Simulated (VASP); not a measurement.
# Sb2Au (Fm-3m) in VASP: single point with r2SCAN

Aim: the single point of Sb2Au with r2SCAN.

Everything below comes from runs of VASP 6.6.1. Logs are shortened: lines on timing, memory, paths and dates and some standing lists are left out, and cuts for length are marked.

**1. The cell of the first run**

Symmetry: Fm-3m, No. 225, cubic system. The conventional cell has a = 6.656 Å, b = 6.656 Å, c = 6.656 Å, α = 90.00°, β = 90.00°, γ = 90.00°. Within 3.8 Å of Sb (site symmetry -43m) lie 4 Au at 2.88 Å and 6 Sb at 3.33 Å. Au (site symmetry m-3m) has 8 Sb at 2.88 Å within 3.8 Å.

**2. Single point, r2SCAN**

File POSCAR:

```
Sb2Au
1.0
    0.0000000000      3.3280000000      3.3280000000
    3.3280000000      0.0000000000      3.3280000000
    3.3280000000      3.3280000000      0.0000000000
Sb Au
2 1
Direct
    0.2500000000      0.2500000000      0.2500000000
    0.7500000000      0.7500000000      0.7500000000
    0.0000000000      0.0000000000      0.0000000000
```

File INCAR.step1:

```
SYSTEM = Sb2Au
ALGO = Normal
EDIFF = 1E-5
ENCUT = 550
GGA = PE
GGA_COMPAT = .False.
ISMEAR = -1
LASPH = .True.
LCHARG = .False.
LREAL = .False.
LWAVE = .True.
NBANDS = 18
NELM = 120
PREC = Accurate
SIGMA = 0.1
```

File INCAR.step2:

```
SYSTEM = Sb2Au
ALGO = Normal
EDIFF = 1E-6
ENCUT = 550
GGA_COMPAT = .False.
ISIF = 2
ISMEAR = -1
ISTART = 1
LASPH = .True.
LCHARG = .True.
LELF = .True.
LMIXTAU = .True.
LREAL = .False.
LVHAR = .True.
LWAVE = .False.
METAGGA = R2SCAN
NBANDS = 18
NELM = 120
PREC = Accurate
SIGMA = 0.1
```

File KPOINTS:

```
k-points
0
Gamma
  5 5 5
  0 0 0
```

Potentials or basis: VASP PAW PBE potentials, release 64 (Sb, Au).

Command:

```bash
cat potpaw_PBE.64/Sb/POTCAR potpaw_PBE.64/Au/POTCAR > POTCAR
cp INCAR.step1 INCAR
mpirun -np 1 vasp_std > vasp.out
cp INCAR.step2 INCAR
mpirun -np 1 vasp_std > vasp.out
```

OUTCAR:

```text
SYSTEM = Sb2Au
   EDIFF = 1E-6
   ENCUT = 550
   ISIF = 2
   ISMEAR = -1
   ISTART = 1
   LASPH = .True.
   LREAL = .False.
   METAGGA = R2SCAN
   NELM = 120
   PREC = Accurate

 ion  position               nearest neighbor table
   1  0.250  0.250  0.250-   3 2.88   3 2.88   3 2.88   3 2.88   2 3.33   2 3.33   2 3.33   2 3.33
                             2 3.33   2 3.33
   2  0.750  0.750  0.750-   3 2.88   3 2.88   3 2.88   3 2.88   1 3.33   1 3.33   1 3.33   1 3.33
                             1 3.33   1 3.33
   3  0.000  0.000  0.000-   2 2.88   2 2.88   2 2.88   1 2.88   2 2.88   1 2.88   1 2.88   1 2.88

  LATTYP: Found a face centered cubic cell.
 ALAT       =     6.6560000000

  Lattice vectors:

 A1 = (   0.0000000000,   3.3280000000,   3.3280000000)
 A2 = (   3.3280000000,   0.0000000000,   3.3280000000)
 A3 = (   3.3280000000,   3.3280000000,   0.0000000000)

Analysis of symmetry for initial positions (statically):
=====================================================================
 Subroutine PRICEL returns:
 Original cell was already a primitive cell.

 Routine SETGRP: Setting up the symmetry group for a
 face centered cubic supercell.

 Subroutine GETGRP returns: Found 48 space group operations
 (whereof 48 operations were pure point group operations)
 out of a pool of 48 trial point group operations.

The static configuration has the point symmetry O_h .

Analysis of symmetry for dynamics (positions and initial velocities):
=====================================================================
 Subroutine PRICEL returns:
 Original cell was already a primitive cell.

 Routine SETGRP: Setting up the symmetry group for a
 face centered cubic supercell.

 Subroutine GETGRP returns: Found 48 space group operations
 (whereof 48 operations were pure point group operations)
 out of a pool of 48 trial point group operations.

The dynamic configuration has the point symmetry O_h .

 Subroutine INISYM returns: Found 48 space group operations
 (whereof 48 operations are pure point group operations),
 and found     1 'primitive' translations

----------------------------------------------------------------------------------------

                                     Primitive cell

  volume of cell :      73.7191

  direct lattice vectors                    reciprocal lattice vectors
     0.000000000  3.328000000  3.328000000    -0.150240385  0.150240385  0.150240385
     3.328000000  0.000000000  3.328000000     0.150240385 -0.150240385  0.150240385
     3.328000000  3.328000000  0.000000000     0.150240385  0.150240385 -0.150240385

  length of vectors
     4.706502736  4.706502736  4.706502736     0.260223980  0.260223980  0.260223980

  position of ions in fractional coordinates (direct lattice)
     0.250000000  0.250000000  0.250000000
     0.750000000  0.750000000  0.750000000
     0.000000000  0.000000000  0.000000000

  ion indices of the primitive-cell ions
   primitive index   ion index
                 1           1
                 2           2
                 3           3

----------------------------------------------------------------------------------------

 KPOINTS: k-points

Automatic generation of k-mesh.
 Grid dimensions read from file:
 generate k-points for:    5    5    5

 Generating k-lattice:

  Cartesian coordinates                     Fractional coordinates (reciprocal lattice)
    -0.030048077  0.030048077  0.030048077     0.200000000  0.000000000  0.000000000
     0.030048077 -0.030048077  0.030048077     0.000000000  0.200000000  0.000000000
     0.030048077  0.030048077 -0.030048077     0.000000000  0.000000000  0.200000000

  Length of vectors
     0.052044796  0.052044796  0.052044796

  Shift w.r.t. Gamma in fractional coordinates (k-lattice)
     0.000000000  0.000000000  0.000000000

 Subroutine IBZKPT returns following result:
 ===========================================

 Found     10 irreducible k-points:

 Following reciprocal coordinates:
            Coordinates               Weight
  0.000000  0.000000  0.000000      1.000000
  0.200000  0.000000  0.000000      8.000000
  0.400000  0.000000  0.000000      8.000000
  0.200000  0.200000  0.000000      6.000000
  0.400000  0.200000  0.000000     24.000000
 -0.400000  0.200000  0.000000     24.000000
 -0.200000  0.200000  0.000000     12.000000
  0.400000  0.400000  0.000000      6.000000
 -0.400000  0.400000  0.000000     12.000000
 -0.400000  0.400000  0.200000     24.000000
   k-points           NKPTS =     10   k-points in BZ     NKDIM =     10   number of bands    NBANDS=     18
   number of dos      NEDOS =    301   number of ions     NIONS =      3
   total plane-waves  NPLWV =  46656
   dimension x,y,z NGX =    36 NGY =   36 NGZ =   36
   dimension x,y,z NGXF=    72 NGYF=   72 NGZF=   72
   ions per type =               2   1
   NGX,Y,Z   is equivalent  to a cutoff of  12.72, 12.72, 12.72 a.u.
   NGXF,Y,Z  is equivalent  to a cutoff of  25.43, 25.43, 25.43 a.u.
 SYSTEM =  Sb2Au
   PREC   = accura    normal or accurate (medium, high low for compatibility)
   ISTART =      1    job   : 0-new  1-cont  2-samecut
   ICHARG =      0    charge: 1-file 2-atom 10-const
   ISPIN  =      1    spin polarized calculation?
   LNONCOLLINEAR =      F non collinear calculations
   LSORBIT =      F    spin-orbit coupling
   LASPH  =      T    aspherical Exc in radial PAW
   ENCUT  =  550.0 eV  40.42 Ry    6.36 a.u.   9.00  9.00  9.00*2*pi/ulx,y,z
   NELM   =    120;   NELMIN=  2; NELMDL=  0     # of ELM steps
   EDIFF  = 0.1E-05   stopping-criterion for ELM
   LREAL  =      F    real-space projection
   EDIFFG = 0.1E-04   stopping-criterion for IOM
   NSW    =      0    number of steps for IOM
   IBRION =     -1    ionic relax: 0-MD 1-quasi-New 2-CG
   NFREE  =      0    steps in history (QN), initial steepest desc. (CG)
   ISIF   =      2    stress and relaxation
   ISYM   =      2    0-nonsym 1-usesym 2-fastsym
   POTIM  = 0.5000    time-step for ionic-motion
   TEBEG  =    0.0;   TEEND  =   0.0 temperature during run
   PSTRESS=    0.0 pullay stress
   NELECT =      21.0000    total number of electrons
   NUPDOWN=      -1.0000    fix difference up-down
   EMIN   =  10.00;   EMAX   =-10.00  energy-range for DOS
   EFERMI =   0.00;   METHOD = LEGACY
   ISMEAR =    -1;   SIGMA  =   0.10  broadening in eV -4-tet -1-fermi 0-gaus
   EFERMI_NEDOS =   21; number of points for ismear=-14 and -15
   IALGO  =     38    algorithm
   IMIX   =      4    mixing-type and parameters
     AMIX     =   0.40;   BMIX     =  1.00
     AMIX_MAG =   1.60;   BMIX_MAG =  1.00
  volume/ion in A,a.u.               =      24.57       165.83
  Fermi-wavevector in a.u.,A,eV,Ry     =   1.077179  2.035573 15.787043  1.160315
  Thomas-Fermi vector in A             =   2.213084
   LORBIT       =      0    0 simple, 1 ext, 2 COOP (PROOUT), +10 PAW based schemes
   METAGGA = R2SCAN    functional components
   LHFCALC =     F    Hartree Fock is set to
   AEXX    =    0.0000 exact exchange contribution
   IVDW    =     0    specifies the selected vdW correction
   LEPSILON=     F    determine dielectric tensor
   LRPA    =     F    only Hartree local field effects (RPA)
 non-spin polarized calculation
  energy-cutoff  :      550.00
  volume of cell :       73.72
 maximum number of plane-waves:      2182
   NGX = 17   NGY = 17   NGZ = 17

 number of electron      20.9999999 magnetization

 Free energy of the ion-electron system (eV)
  ---------------------------------------------------
  ext. energy  EPLUGINS =         0.00000000
  ---------------------------------------------------
  free energy    TOTEN  =      -101.37391518 eV

  energy without entropy =     -101.31158091  energy(sigma->0) =     -101.34274805

 E-fermi :   8.8027     XC(G=0): -11.1068

 val. band max:        8.7959884194   @ k =  -0.4000   0.4000   0.2000
 cond. band min:       9.0174465768   @ k =   0.4000   0.0000   0.0000
 fundamental gap:      0.2214581574
 Fermi energy:         8.8026815898

 k-point     1 :       0.0000    0.0000    0.0000
  band No.  band energies     occupation
      1      -4.8573      2.00000
      2       1.7216      2.00000
      3       1.7216      2.00000
      4       1.7216      2.00000
      5       1.8615      2.00000
      6       3.0822      2.00000
[... 10 lines left out ...]
     17      11.5591      0.00000
     18      15.1391      0.00000

 k-point     2 :       0.2000    0.0000    0.0000
  band No.  band energies     occupation
      1      -4.4410      2.00000
      2       0.0118      2.00000
      3       1.8725      2.00000
      4       1.8725      2.00000
      5       3.0409      2.00000
      6       3.0409      2.00000
[... 10 lines left out ...]
     17      14.6224      0.00000
     18      16.7867      0.00000

 k-point     3 :       0.4000    0.0000    0.0000
  band No.  band energies     occupation
      1      -3.3147      2.00000
      2      -1.5645      2.00000
      3       2.0959      2.00000
      4       2.0959      2.00000
      5       2.9933      2.00000
      6       3.0868      2.00000
[... 10 lines left out ...]
     17      16.3659      0.00000
     18      18.6473      0.00000

 k-point     4 :       0.2000    0.2000    0.0000
  band No.  band energies     occupation
      1      -4.3014      2.00000
      2      -0.1137      2.00000
      3       1.9145      2.00000
      4       1.9145      2.00000
      5       2.8357      2.00000
      6       3.1242      2.00000
[... 81 lines left out ...]
      4       2.5181      2.00000
      5       2.5181      2.00000
      6       3.1937      2.00000
[... 10 lines left out ...]
     17      17.0883      0.00000
     18      17.0883      0.00000

 k-point     9 :      -0.4000    0.4000    0.0000
  band No.  band energies     occupation
      1      -2.2262      2.00000
      2      -1.6092      2.00000
      3       0.9460      2.00000
      4       2.5578      2.00000
      5       2.6885      2.00000
      6       2.9235      2.00000
[... 10 lines left out ...]
     17      17.4341      0.00000
     18      17.7674      0.00000

 k-point    10 :      -0.4000    0.4000    0.2000
  band No.  band energies     occupation
      1      -2.4639      2.00000
      2      -1.6267      2.00000
      3       1.6003      2.00000
      4       2.0852      2.00000
      5       2.5759      2.00000
      6       2.8845      2.00000
[... 10 lines left out ...]
     17      16.9812      0.00000
     18      17.7396      0.00000

------------------------ aborting loop because EDIFF is reached ----------------------------------------

  FORCE on cell =-STRESS in cart. coord.  units (eV):
  Direction    XX          YY          ZZ          XY          YZ          ZX
  --------------------------------------------------------------------------------------
  -------------------------------------------------------------------------------------
  Total        3.6778427      3.6778427      3.6778427      0.0000000      0.0000000      0.0000000
  in kB       79.9325724     79.9325724     79.9325724      0.0000000      0.0000000      0.0000000
  external PRESSURE =      79.9325724 kB  Pullay stress =       0.0000000 kB

 VOLUME and BASIS-vectors are now :
 -----------------------------------------------------------------------------
  energy-cutoff  :      550.00
  volume of cell :       73.72
      direct lattice vectors                 reciprocal lattice vectors
     0.000000000  3.328000000  3.328000000    -0.150240385  0.150240385  0.150240385
     3.328000000  0.000000000  3.328000000     0.150240385 -0.150240385  0.150240385
     3.328000000  3.328000000  0.000000000     0.150240385  0.150240385 -0.150240385

 POSITION                                       TOTAL-FORCE (eV/Angst)
 -----------------------------------------------------------------------------------
      1.66400      1.66400      1.66400        -0.000000     -0.000000     -0.000000
      4.99200      4.99200      4.99200         0.000000      0.000000      0.000000
      0.00000      0.00000      0.00000         0.000000     -0.000000      0.000000
 -----------------------------------------------------------------------------------
    total drift:                               -0.000000      0.000000      0.000000

  FREE ENERGIE OF THE ION-ELECTRON SYSTEM (eV)
  ---------------------------------------------------
  free  energy   TOTEN  =      -101.3739151830 eV

  energy  without entropy=     -101.3115809116  energy(sigma->0) =     -101.34274805
```

Wall time 80 s (1 thread of Intel Xeon 8481C, shared host); peak memory 0.22 GiB.

What came out:

- Free energy: -101.3739 eV
- Pressure: 8.0 GPa
- Band gap on the k mesh: zero (an odd number of electrons rules out a gap without spin polarisation)

Caveat: the cell stands under pressure; the PAW data sets were made with another functional, which shifts forces and pressure a little; spin-orbit coupling is left out, which moves the levels of the heavy elements; an odd number of electrons without spin polarisation forces a metal; a magnetic or distorted state may lie lower.

The gap in the log of VASP goes by the Fermi energy; the results here count the filled bands.